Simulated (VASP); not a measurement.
# HfRu in VASP: a series of runs

The runs below take HfRu through single point, with PBEsol.

Program: VASP 6.6.1. These are calculated values, not measurements. Logs are shortened: lines on timing, memory, paths and dates and some standing lists are left out, and cuts for length are marked.

## (1) The cell of the first run

It takes space group P4/mmm (No. 123, tetragonal). Conventional cell: a = 3.225 Å, b = 3.225 Å, c = 3.257 Å, α = 90.00°, β = 90.00°, γ = 90.00°. Hf (site symmetry 4/mmm) has 8 Ru at 2.80 Å and 6 Hf at 3.23 to 3.26 Å within 3.7 Å. Ru (site symmetry 4/mmm) has 8 Hf at 2.80 Å and 6 Ru at 3.23 to 3.26 Å within 3.7 Å.

## (2) Single point, PBEsol (zz strain of +1 %)

Contents of INCAR:

```
SYSTEM = HfRu
ALGO = Normal
EDIFF = 1E-6
ENCUT = 520
GGA = PS
ISIF = 2
ISMEAR = -1
LASPH = .True.
LCHARG = .False.
LREAL = .False.
LWAVE = .False.
NBANDS = 19
NELM = 80
PREC = Accurate
SIGMA = 0.08
```

Contents of KPOINTS:

```
k-points
0
Gamma
  11 11 11
  0 0 0
```

Contents of POSCAR:

```
HfRu
1.0
    3.2250000000      0.0000000000      0.0000000000
    0.0000000000      3.2250000000      0.0000000000
    0.0000000000      0.0000000000      3.2572500000
Hf Ru
1 1
Direct
    0.0000000000      0.0000000000      0.0000000000
    0.5000000000      0.5000000000      0.5000000000
```

Potentials or basis: VASP PAW PBE potentials, release 64 (Hf_pv, Ru_pv).

The run is started by

```
> cat potpaw_PBE.64/Hf_pv/POTCAR potpaw_PBE.64/Ru_pv/POTCAR > POTCAR
> mpirun -np 1 vasp_std > vasp.out
```

OUTCAR:

```text
SYSTEM = HfRu
   EDIFF = 1E-6
   ENCUT = 520
   GGA = PS
   ISIF = 2
   ISMEAR = -1
   LASPH = .True.
   LREAL = .False.
   NELM = 80
   PREC = Accurate

 ion  position               nearest neighbor table
   1  0.000  0.000  0.000-   2 2.80   2 2.80   2 2.80   2 2.80   2 2.80   2 2.80   2 2.80   2 2.80

   2  0.500  0.500  0.500-   1 2.80   1 2.80   1 2.80   1 2.80   1 2.80   1 2.80   1 2.80   1 2.80

  LATTYP: Found a simple tetragonal cell.
 ALAT       =     3.2250000000
 C/A-ratio  =     1.0100000000

  Lattice vectors:

 A1 = (   3.2250000000,   0.0000000000,   0.0000000000)
 A2 = (   0.0000000000,   3.2250000000,   0.0000000000)
 A3 = (   0.0000000000,   0.0000000000,   3.2572500000)

Analysis of symmetry for initial positions (statically):
=====================================================================
 Subroutine PRICEL returns:
 Original cell was already a primitive cell.

 Routine SETGRP: Setting up the symmetry group for a
 simple tetragonal supercell.

 Subroutine GETGRP returns: Found 16 space group operations
 (whereof 16 operations were pure point group operations)
 out of a pool of 16 trial point group operations.

The static configuration has the point symmetry D_4h.

Analysis of symmetry for dynamics (positions and initial velocities):
=====================================================================
 Subroutine PRICEL returns:
 Original cell was already a primitive cell.

 Routine SETGRP: Setting up the symmetry group for a
 simple tetragonal supercell.

 Subroutine GETGRP returns: Found 16 space group operations
 (whereof 16 operations were pure point group operations)
 out of a pool of 16 trial point group operations.

The dynamic configuration has the point symmetry D_4h.

 Subroutine INISYM returns: Found 16 space group operations
 (whereof 16 operations are pure point group operations),
 and found     1 'primitive' translations

----------------------------------------------------------------------------------------

                                     Primitive cell

  volume of cell :      33.8774

  direct lattice vectors                    reciprocal lattice vectors
     3.225000000  0.000000000  0.000000000     0.310077519  0.000000000  0.000000000
     0.000000000  3.225000000  0.000000000     0.000000000  0.310077519  0.000000000
     0.000000000  0.000000000  3.257250000     0.000000000  0.000000000  0.307007445
[... 80 lines left out ...]
   LSORBIT =      F    spin-orbit coupling
   LASPH  =      T    aspherical Exc in radial PAW
   ENCUT  =  520.0 eV  38.22 Ry    6.18 a.u.   6.00  6.00  6.06*2*pi/ulx,y,z
   NELM   =     80;   NELMIN=  2; NELMDL= -5     # of ELM steps
   EDIFF  = 0.1E-05   stopping-criterion for ELM
   LREAL  =      F    real-space projection
   EDIFFG = 0.1E-04   stopping-criterion for IOM
   NSW    =      0    number of steps for IOM
   IBRION =     -1    ionic relax: 0-MD 1-quasi-New 2-CG
   NFREE  =      0    steps in history (QN), initial steepest desc. (CG)
   ISIF   =      2    stress and relaxation
   ISYM   =      2    0-nonsym 1-usesym 2-fastsym
   POTIM  = 0.5000    time-step for ionic-motion
   TEBEG  =    0.0;   TEEND  =   0.0 temperature during run
   PSTRESS=    0.0 pullay stress
   NELECT =      24.0000    total number of electrons
   NUPDOWN=      -1.0000    fix difference up-down
   EMIN   =  10.00;   EMAX   =-10.00  energy-range for DOS
   EFERMI =   0.00;   METHOD = LEGACY
   ISMEAR =    -1;   SIGMA  =   0.08  broadening in eV -4-tet -1-fermi 0-gaus
   EFERMI_NEDOS =   21; number of points for ismear=-14 and -15
   IALGO  =     38    algorithm
   IMIX   =      4    mixing-type and parameters
     AMIX     =   0.40;   BMIX     =  1.00
     AMIX_MAG =   1.60;   BMIX_MAG =  1.00
  volume/ion in A,a.u.               =      16.94       114.31
  Fermi-wavevector in a.u.,A,eV,Ry     =   1.459402  2.757871 28.978443  2.129855
  Thomas-Fermi vector in A             =   2.575974
   LORBIT       =      0    0 simple, 1 ext, 2 COOP (PROOUT), +10 PAW based schemes
   GGA     = PS    functional components
   LHFCALC =     F    Hartree Fock is set to
   AEXX    =    0.0000 exact exchange contribution
   IVDW    =     0    specifies the selected vdW correction
   LEPSILON=     F    determine dielectric tensor
   LRPA    =     F    only Hartree local field effects (RPA)
 non-spin polarized calculation
  energy-cutoff  :      520.00
  volume of cell :       33.88
 maximum number of plane-waves:       926
 NGX is ok and might be reduce to    24
   NGX = 11   NGY = 11   NGZ = 13

 number of electron      24.0000011 magnetization

 Free energy of the ion-electron system (eV)
  ---------------------------------------------------
  ext. energy  EPLUGINS =         0.00000000
  ---------------------------------------------------
  free energy    TOTEN  =       -22.23405492 eV

  energy without entropy =      -22.22394858  energy(sigma->0) =      -22.22900175

 E-fermi :   8.3061     XC(G=0): -12.8391

 val. band max:        8.2957128701   @ k =   0.0909   0.0909   0.4545
 cond. band min:       8.3278961085   @ k =   0.4545   0.0909   0.0909
 fundamental gap:      0.0321832383
 Fermi energy:         8.3060614214

 k-point     1 :       0.0000    0.0000    0.0000
  band No.  band energies     occupation
      1     -34.1986      2.00000
      2     -34.1809      2.00000
      3     -34.1809      2.00000
      4     -22.0797      2.00000
      5     -22.0689      2.00000
      6     -22.0689      2.00000
[... 505 lines left out ...]
      6     -22.0643      2.00000
[... 11 lines left out ...]
     18      15.7621      0.00000
     19      18.7001      0.00000

 [... further k-points ...]

------------------------ aborting loop because EDIFF is reached ----------------------------------------

  FORCE on cell =-STRESS in cart. coord.  units (eV):
  Direction    XX          YY          ZZ          XY          YZ          ZX
  --------------------------------------------------------------------------------------
  -------------------------------------------------------------------------------------
  Total       -1.0950766     -1.0950766     -1.6420325      0.0000000     -0.0000000     -0.0000000
  in kB      -51.7898375    -51.7898375    -77.6572119      0.0000000     -0.0000000     -0.0000000
  external PRESSURE =     -60.4122957 kB  Pullay stress =       0.0000000 kB

 VOLUME and BASIS-vectors are now :
 -----------------------------------------------------------------------------
  energy-cutoff  :      520.00
  volume of cell :       33.88
      direct lattice vectors                 reciprocal lattice vectors
     3.225000000  0.000000000  0.000000000     0.310077519  0.000000000  0.000000000
     0.000000000  3.225000000  0.000000000     0.000000000  0.310077519  0.000000000
     0.000000000  0.000000000  3.257250000     0.000000000  0.000000000  0.307007445

 POSITION                                       TOTAL-FORCE (eV/Angst)
 -----------------------------------------------------------------------------------
      0.00000      0.00000      0.00000         0.000000      0.000000      0.000000
      1.61250      1.61250      1.62862         0.000000      0.000000      0.000000
 -----------------------------------------------------------------------------------
    total drift:                                0.000000      0.000000     -0.000000

  FREE ENERGIE OF THE ION-ELECTRON SYSTEM (eV)
  ---------------------------------------------------
  free  energy   TOTEN  =       -22.2340549184 eV

  energy  without entropy=      -22.2239485839  energy(sigma->0) =      -22.22900175
```

OSZICAR:

```text
N       E                     dE             d eps       ncg     rms          rms(c)
DAV:   1     0.163543551072E+03    0.16354E+03   -0.14225E+04  4788   0.129E+03
DAV:   2    -0.191105335461E+02   -0.18265E+03   -0.17889E+03  5342   0.361E+02
DAV:   3    -0.232224156223E+02   -0.41119E+01   -0.40835E+01  5532   0.500E+01
DAV:   4    -0.232558670242E+02   -0.33451E-01   -0.33438E-01  5752   0.457E+00
DAV:   5    -0.232564270556E+02   -0.56003E-03   -0.55998E-03  5647   0.506E-01    0.640E+01
DAV:   6    -0.225376211034E+02    0.71881E+00   -0.28223E+00  5269   0.118E+01    0.317E+01
DAV:   7    -0.229629647802E+02   -0.42534E+00   -0.73480E+00  5195   0.124E+01    0.238E+01
DAV:   8    -0.222381894357E+02    0.72478E+00   -0.42549E+00  5099   0.110E+01    0.339E+00
DAV:   9    -0.222346227720E+02    0.35667E-02   -0.70619E-02  5493   0.208E+00    0.252E+00
DAV:  10    -0.222340575680E+02    0.56520E-03   -0.25272E-03  5650   0.261E-01    0.320E-01
DAV:  11    -0.222340591287E+02   -0.15607E-05   -0.12923E-04  5660   0.713E-02    0.958E-02
DAV:  12    -0.222340548910E+02    0.42377E-05   -0.21000E-05  5760   0.220E-02    0.133E-02
DAV:  13    -0.222340549184E+02   -0.27311E-07   -0.13348E-06  4038   0.788E-03
   1 F= -.22234055E+02 E0= -.22229002E+02  d E =-.101063E-01
```

Run time: 2.1 min. Hardware: 1 thread of AMD EPYC 7R13, shared host; peak memory 0.17 GiB.

What came out:

```
Free energy            : -22.2341 eV
Pressure               : -6.0 GPa
Band gap on the k mesh : zero (band 12 reaches 8.83 eV, above the bottom of band 13 at 7.51 eV)
```

Stress tensor (GPa, compression positive):
```
-5.18  0.00  0.00
 0.00 -5.18  0.00
 0.00  0.00 -7.77
```

Levels at points of the mesh, in eV from the Fermi level:
| k point | band 9 | band 10 | band 11 | band 12 | band 13 | band 14 | band 15 | band 16 |
| --- | --- | --- | --- | --- | --- | --- | --- | --- |
| (0.00, 0.00, 0.00) | -4.84 | -1.58 | -1.58 | -1.49 | 2.08 | 2.21 | 5.72 | 5.72 |

Caveat: the cell differs from its parent crystal (zz strain of +1 %); the PAW data sets were made with another functional, which shifts forces and pressure a little; spin-orbit coupling is left out, which moves the levels of the heavy elements.

(Continued in part 2 of 2.)
